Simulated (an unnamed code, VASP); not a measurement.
# ZnBr2: VASP beside the unnamed code, part 2 of 3

Wanted: the spread between two codes on one cell, functional and k mesh. The cell is taken from a series of VASP runs on this material, whose earlier steps may have relaxed, scaled or displaced it; both programs get it as it stands.

VASP 6.6.1 and the unnamed code.

So far: The structure; the unnamed code: zone-centre phonons, PBEsol.

## Step 3: VASP: zone-centre phonons, PBEsol

Level of this step: PBEsol; plane waves and PAW (Zn, Br) (VASP).

The same cell, functional and mesh now go to VASP, with its own data sets and cutoff.

Lines of VASP's logs that name or quote its potential files are left out.

Contents of INCAR:

```
SYSTEM = ZnBr2
PREC = Accurate
ENCUT = 400
EDIFF = 1E-08
NELM = 100
ISMEAR = 0
SIGMA = 0.02
LREAL = .FALSE.
ALGO = Normal
GGA = PS
NBANDS = 19
LORBIT = 11
LWAVE = .FALSE.
LCHARG = .FALSE.
KPAR = 4
IBRION = 8
LEPSILON = .TRUE.
```

Contents of POSCAR:

```
ZnBr2
1.0
    3.1604700000     -2.1405320000      0.0000000000
    3.1604700000      2.1405320000      0.0000000000
   -1.2406700000      0.0000000000      6.9558430000
Zn Br
1 2
Direct
    0.0000000000      0.0000000000      0.0000000000
    0.2703384834      0.2703384834      0.7969717345
    0.7296615166      0.7296615166      0.2030282655
```

Contents of KPOINTS:

```
Automatic mesh
0
Gamma
12 12 6
0 0 0
```

The projector-augmented-wave data sets are Zn and Br (PBE family, release 64).

Command:

```bash
> mpirun -np 4 vasp_std
```

The program printed:

```text
[banner, memory and clock lines left out]
running    4 mpi-ranks, on    1 nodes
 distrk:  each k-point on    1 cores,    4 groups
 distr:  one band on    1 cores,    1 groups

 POSCAR found type information on POSCAR ZnBr
 POSCAR found :  2 types and       3 ions
|                                                                             |
|               ----> ADVICE to this user running VASP <----                  |
|                                                                             |
|     You enforced a specific xc type in the INCAR file but a different       |
|     [... a line on the potential file left out ...]
|     I HOPE YOU KNOW WHAT YOU ARE DOING!                                     |
|                                                                             |

 LDA part: xc-table for (Slater+PW92), standard interpolation
 POSCAR, INCAR and KPOINTS ok, starting setup
 FFT: planning ... GRIDC
 FFT: planning ... GRID_SOFT
 FFT: planning ... GRID
 WAVECAR not read
 entering main loop
       N       E                     dE             d eps       ncg     rms          rms(c)
DAV:   1     0.159409973573E+03    0.15941E+03   -0.10381E+04  9196   0.111E+03
DAV:   2     0.718260577457E+01   -0.15223E+03   -0.14606E+03 10852   0.252E+02
DAV:   3    -0.774283189283E+01   -0.14925E+02   -0.14867E+02 10672   0.846E+01
DAV:   4    -0.797373532958E+01   -0.23090E+00   -0.23078E+00 11235   0.116E+01
DAV:   5    -0.797558164249E+01   -0.18463E-02   -0.18462E-02 11068   0.964E-01    0.611E+00
DAV:   6    -0.758257374914E+01    0.39301E+00   -0.84483E-01 10620   0.325E+01    0.453E+00
DAV:   7    -0.755123552344E+01    0.31338E-01   -0.37284E-01 10557   0.438E+00    0.159E+00
DAV:   8    -0.754860552867E+01    0.26300E-02   -0.23606E-02 11562   0.206E+00    0.342E-01
DAV:   9    -0.754810577093E+01    0.49976E-03   -0.50563E-03 11211   0.152E+00    0.701E-02
DAV:  10    -0.754810699881E+01   -0.12279E-05   -0.73948E-04 11970   0.419E-01    0.450E-02
DAV:  11    -0.754813962386E+01   -0.32625E-04   -0.11771E-04 10104   0.134E-01    0.168E-02
DAV:  12    -0.754814178251E+01   -0.21587E-05   -0.36505E-05 11143   0.103E-01    0.785E-03
DAV:  13    -0.754814176079E+01    0.21720E-07   -0.46702E-06 11429   0.503E-02    0.254E-03
DAV:  14    -0.754814243442E+01   -0.67364E-06   -0.12548E-06  9754   0.940E-03    0.145E-03
DAV:  15    -0.754814243143E+01    0.29972E-08   -0.26544E-07 11359   0.732E-03    0.504E-04
DAV:  16    -0.754814245306E+01   -0.21628E-07   -0.16278E-08  8230   0.180E-03    0.345E-04
DAV:  17    -0.754814245576E+01   -0.27048E-08   -0.90375E-09  7769   0.203E-03
   1 F= -.75481425E+01 E0= -.75481425E+01  d E =-.362378E-16
 Linear response reoptimize wavefunctions to high precision
DAV:   1    -0.754814245636E+01   -0.59617E-09   -0.12268E-09  6753   0.297E-04
DAV:   2    -0.754814245638E+01   -0.24102E-10   -0.16194E-10  5192   0.104E-04
 Linear response G [H, r] |phi>, progress :
  Direction:   1
       N       E                     dE             d eps       ncg     rms
RMM:   1    -0.830217113758E+02   -0.83022E+02    0.22345E+02 16927   0.784E+01
RMM:   2    -0.850690817725E+02   -0.20474E+01   -0.11968E+01 16522   0.212E+01
RMM:   3    -0.851589731531E+02   -0.89891E-01   -0.26473E-01 16692   0.327E+00
RMM:   4    -0.851617546967E+02   -0.27815E-02   -0.10706E-02 17465   0.641E-01
RMM:   5    -0.851618747877E+02   -0.12009E-03   -0.77288E-04 17379   0.161E-01
RMM:   6    -0.851618842488E+02   -0.94612E-05   -0.73269E-05 17568   0.442E-02
RMM:   7    -0.851618853236E+02   -0.10748E-05   -0.12111E-05 17531   0.136E-02
RMM:   8    -0.851618852333E+02    0.90382E-07   -0.12450E-06 17398   0.438E-03
RMM:   9    -0.851618853042E+02   -0.70896E-07   -0.74670E-07 15828   0.157E-03
RMM:  10    -0.851618852714E+02    0.32776E-07   -0.19238E-07 12353   0.636E-04
RMM:  11    -0.851618852859E+02   -0.14500E-07    0.36476E-08 10947   0.321E-04
RMM:  12    -0.851618852846E+02    0.12440E-08   -0.39441E-08 10141   0.212E-04
 Linear response G [H, r] |phi>, progress :
  Direction:   2
       N       E                     dE             d eps       ncg     rms
RMM:   1    -0.884797432234E+02   -0.88480E+02    0.14434E+02 17288   0.752E+01
RMM:   2    -0.854261340887E+02    0.30536E+01   -0.10116E+01 16632   0.199E+01
RMM:   3    -0.855326748377E+02   -0.10654E+00   -0.24402E-01 16733   0.319E+00
RMM:   4    -0.855345525979E+02   -0.18778E-02   -0.94903E-03 17399   0.617E-01
RMM:   5    -0.855346343033E+02   -0.81705E-04   -0.84873E-04 17381   0.160E-01
RMM:   6    -0.855346369592E+02   -0.26559E-05   -0.80995E-05 17515   0.447E-02
RMM:   7    -0.855346376806E+02   -0.72139E-06   -0.15060E-05 17512   0.139E-02
RMM:   8    -0.855346376314E+02    0.49127E-07   -0.19550E-06 17377   0.467E-03
RMM:   9    -0.855346376748E+02   -0.43319E-07   -0.92942E-07 15617   0.167E-03
[...]
RMM:   5    -0.483233024449E+00   -0.10679E-01   -0.15236E-02 16339   0.615E-01    0.145E-01
RMM:   6    -0.486791723999E+00   -0.35587E-02   -0.91154E-04 16810   0.149E-01    0.682E-02
RMM:   7    -0.490617416017E+00   -0.38257E-02   -0.33127E-04 15951   0.968E-02    0.256E-02
RMM:   8    -0.491324580003E+00   -0.70716E-03   -0.42453E-05 15661   0.317E-02    0.710E-03
RMM:   9    -0.491509483450E+00   -0.18490E-03   -0.10759E-05 16412   0.153E-02    0.262E-03
[...]
RMM:   9    -0.209763743063E+00   -0.10870E-06   -0.31493E-11 16453   0.663E-05    0.605E-06
RMM:  10    -0.209763714536E+00    0.28527E-07   -0.12620E-10 17090   0.190E-05    0.204E-06
RMM:  11    -0.209763703924E+00    0.10612E-07   -0.20917E-10 15366   0.108E-05    0.462E-07
RMM:  12    -0.209763700823E+00    0.31016E-08   -0.24577E-10 11577   0.598E-06    0.186E-07
 first order change of Fermi-energy   0.30271E-04
 force on displaced ion       1 direction 2 :   0.000   0.881   0.000
 Born effective charge ion    1 direction 2 :   0.000   2.832   0.000
 Linear response progress:
  Degree of freedom:   3/  6
       N       E                     dE             d eps       ncg     rms          rms(c)
RMM:   1    -0.217253178016E+00   -0.21725E+00   -0.76580E-03 13376   0.192E+00
RMM:   2    -0.215920680847E+00    0.13325E-02   -0.24213E-03 14929   0.303E-01    0.107E-01
RMM:   3    -0.215102535409E+00    0.81815E-03   -0.24033E-04 16604   0.746E-02    0.732E-02
RMM:   4    -0.214430241681E+00    0.67229E-03   -0.10792E-04 16263   0.481E-02    0.297E-02
RMM:   5    -0.214155225485E+00    0.27502E-03   -0.42406E-05 17324   0.342E-02    0.659E-03
RMM:   6    -0.214166668409E+00   -0.11443E-04   -0.39744E-06 16959   0.982E-03    0.303E-03
RMM:   7    -0.214190822622E+00   -0.24154E-04   -0.48669E-07 16741   0.296E-03    0.502E-04
RMM:   8    -0.214190648791E+00    0.17383E-06   -0.71130E-08 17167   0.105E-03    0.141E-04
RMM:   9    -0.214190364160E+00    0.28463E-06   -0.92299E-09 17095   0.441E-04    0.751E-05
RMM:  10    -0.214190517990E+00   -0.15383E-06   -0.79648E-10 17246   0.151E-04    0.103E-05
RMM:  11    -0.214190527367E+00   -0.93778E-08   -0.14652E-10 17081   0.367E-05    0.603E-06
 first order change of Fermi-energy   0.37445E-04
 force on displaced ion       1 direction 3 :   4.507   0.000  -6.851
 Born effective charge ion    1 direction 3 :   0.024   0.000   1.060
 Linear response progress:
  Degree of freedom:   4/  6
       N       E                     dE             d eps       ncg     rms          rms(c)
RMM:   1    -0.136652173888E+00   -0.13665E+00    0.83241E-02 21478   0.190E+00
RMM:   2    -0.134960456608E+00    0.16917E-02   -0.43330E-03 14776   0.456E-01    0.108E-01
RMM:   3    -0.135243848414E+00   -0.28339E-03   -0.16629E-04 16374   0.926E-02    0.572E-02
RMM:   4    -0.135538480589E+00   -0.29463E-03   -0.51784E-05 16754   0.414E-02    0.897E-03
RMM:   5    -0.135543679248E+00   -0.51987E-05   -0.20375E-06 16592   0.106E-02    0.451E-03
RMM:   6    -0.135535283806E+00    0.83954E-05   -0.34329E-07 15857   0.414E-03    0.153E-03
RMM:   7    -0.135537148322E+00   -0.18645E-05   -0.27881E-08 16859   0.120E-03    0.604E-04
RMM:   8    -0.135539081903E+00   -0.19336E-05   -0.69112E-09 15673   0.551E-04    0.130E-04
RMM:   9    -0.135539010155E+00    0.71748E-07   -0.15892E-09 17142   0.185E-04    0.433E-05
RMM:  10    -0.135539172589E+00   -0.16243E-06   -0.10868E-10 15741   0.747E-05    0.145E-05
RMM:  11    -0.135539183026E+00   -0.10437E-07    0.12450E-10 16103   0.480E-05    0.834E-06
RMM:  12    -0.135539170144E+00    0.12883E-07   -0.23848E-10 17082   0.155E-05    0.359E-06
RMM:  13    -0.135539186425E+00   -0.16282E-07   -0.26899E-10 15428   0.891E-06    0.947E-07
RMM:  14    -0.135539186897E+00   -0.47140E-09   -0.15673E-10 14328   0.631E-06    0.208E-07
 first order change of Fermi-energy  -0.31632E+00
 force on displaced ion       2 direction 1 :  -2.555   0.000   2.123
 Born effective charge ion    2 direction 1 :  -1.333   0.000   0.035
 Linear response progress:
  Degree of freedom:   5/  6
       N       E                     dE             d eps       ncg     rms          rms(c)
RMM:   1    -0.139828278246E+00   -0.13983E+00    0.70640E-02 38598   0.180E+00
RMM:   2    -0.137945736653E+00    0.18825E-02   -0.42973E-03 27677   0.433E-01    0.640E-02
RMM:   3    -0.138169276790E+00   -0.22354E-03   -0.14298E-04 29638   0.832E-02    0.337E-02
RMM:   4    -0.138406365471E+00   -0.23709E-03   -0.28730E-05 30324   0.331E-02    0.660E-03
RMM:   5    -0.138439547739E+00   -0.33182E-04   -0.14308E-06 30972   0.826E-03    0.315E-03
RMM:   6    -0.138432527729E+00    0.70200E-05   -0.23321E-07 29684   0.268E-03    0.826E-04
RMM:   7    -0.138433149507E+00   -0.62178E-06   -0.28240E-08 30360   0.915E-04    0.127E-04
RMM:   8    -0.138434345430E+00   -0.11959E-05   -0.67029E-09 29626   0.327E-04    0.424E-05
RMM:   9    -0.138434224445E+00    0.12098E-06   -0.12275E-09 29169   0.158E-04    0.150E-05
RMM:  10    -0.138434253379E+00   -0.28934E-07   -0.69376E-10 31421   0.443E-05    0.932E-06
RMM:  11    -0.138434321949E+00   -0.68570E-07   -0.29361E-10 28848   0.246E-05    0.346E-06
RMM:  12    -0.138434317660E+00    0.42889E-08   -0.22938E-10 28022   0.118E-05    0.798E-07
 first order change of Fermi-energy   0.10114E-05
 force on displaced ion       2 direction 2 :   0.004  -0.502  -0.001
 Born effective charge ion    2 direction 2 :  -0.001  -1.415  -0.000
 Linear response progress:
  Degree of freedom:   6/  6
       N       E                     dE             d eps       ncg     rms          rms(c)
RMM:   1    -0.163997450505E+00   -0.16400E+00    0.78010E-02 21581   0.185E+00
RMM:   2    -0.162086593515E+00    0.19109E-02   -0.39275E-03 15333   0.422E-01    0.119E-01
RMM:   3    -0.162103204306E+00   -0.16611E-04   -0.13985E-04 16582   0.806E-02    0.603E-02
RMM:   4    -0.162146223115E+00   -0.43019E-04   -0.36048E-05 16918   0.343E-02    0.169E-02
RMM:   5    -0.162146416146E+00   -0.19303E-06   -0.80871E-06 16930   0.154E-02    0.472E-03
RMM:   6    -0.162139438377E+00    0.69778E-05   -0.38693E-07 16018   0.346E-03    0.305E-03
RMM:   7    -0.162130469733E+00    0.89686E-05   -0.40417E-07 15928   0.305E-03    0.477E-04
RMM:   8    -0.162130919444E+00   -0.44971E-06   -0.15823E-08 16979   0.788E-04    0.366E-04
RMM:   9    -0.162131920389E+00   -0.10009E-05   -0.82671E-09 15212   0.503E-04    0.660E-05
RMM:  10    -0.162131797430E+00    0.12296E-06   -0.86644E-09 17179   0.118E-04    0.386E-05
RMM:  11    -0.162131898131E+00   -0.10070E-06   -0.34501E-09 15785   0.780E-05    0.101E-05
RMM:  12    -0.162131933485E+00   -0.35354E-07    0.90806E-10 17507   0.174E-05    0.576E-06
RMM:  13    -0.162131929223E+00    0.42612E-08    0.62289E-10 15429   0.134E-05    0.113E-06
 first order change of Fermi-energy  -0.88198E-01
 force on displaced ion       2 direction 3 :   2.126   0.000  -4.802
 Born effective charge ion    2 direction 3 :  -0.012   0.000  -0.529
 Born effective charges drift removed
 Linear response finished
```

Hardware: 4 MPI ranks of Intel Xeon 6975P-C (Granite Rapids), shared host.

(Part 2 of 3 ends here.)

[Lines on the potential files, build, host, timing and source positions are cut from VASP's logs without a mark.]

[Logs are printed without paths, hosts, clocks, repeated set-up lines and the standing remarks that a program may print on its own settings, such as how far it seeks lower states.]

[Hosts, paths, dates, database ids (printed as entryN), source tags and the programs' standing remarks are cut or masked in the printed files.]
